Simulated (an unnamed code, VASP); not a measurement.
## LaCuGe2: VASP beside the unnamed code

```
Cu Ge La
1.0
     2.20724   -8.65654    0.00000
     2.20724    8.65654    0.00000
     0.00000    0.00000    4.24483
Cu Ge La
2 4 2
Direct
  0.67908 0.32092 0.75000
  0.32092 0.67908 0.25000
  0.54009 0.45991 0.75000
  0.45991 0.54009 0.25000
  0.24808 0.75192 0.75000
  0.75192 0.24808 0.25000
  0.89430 0.10570 0.75000
  0.10570 0.89430 0.25000
```

Alike in both runs: task single point; functional PBEsol; k mesh 4 × 4 × 4; occupations gaussian, width 0.1 eV; no spin polarisation.

|  | VASP | unnamed code |
| --- | --- | --- |
| version | VASP 6.6.1 | unnamed code |
| potentials or method | VASP PAW PBE potentials, release 64 (Cu, Ge_d, La), cutoff 600 eV | scalar-relativistic, plane waves, PAW |
| valence electrons in the cell | 100 | 116 |

The unnamed code gave:

- gap on the k mesh at the Fermi level (eV): none
- pressure (GPa): -3.3
- traceless stress, the component that is largest in VASP (GPa): -0.53
- rms of the force components (eV/Å): 0.031

Q: Estimate VASP's values.

A: gap on the k mesh at the Fermi level (eV): none; pressure (GPa): -3.2; traceless stress, the component that is largest in VASP (GPa): -0.47; rms of the force components (eV/Å): 0.035.

VASP's potentials were made for PBE, not for PBEsol. Atom by atom the forces differ by 0.005 eV/Å (rms over components). A gap of «none» marks a metal or a gap that the smearing closes. VASP's potentials hold 100 valence electrons a cell and the unnamed code's 116, so a difference there can come from the potentials and not from the codes.

The k mesh is coarse, so the values compare programs but aren't converged. Spin-orbit coupling is off throughout.

Time and hardware:

|  | VASP | unnamed code |
| --- | --- | --- |
| wall time | not given | 2.9 s |
| run on | 1 core | 8 threads |
| processor | Intel Xeon 6975P-C (Granite Rapids) | Arm Neoverse V2 |
| launch command | `mpirun -np 1 vasp_std > vasp.out` | `dft run input.yaml --threads 8 --pin off --max-ram 14336MiB --backend cpu --events-out ev --progress --plain --runs-dir out` |

Each run was timed once on a host shared with other jobs, which can slow it. A time includes anything else that the run computed. The unnamed code was a development build. These times show the scale of the cost.
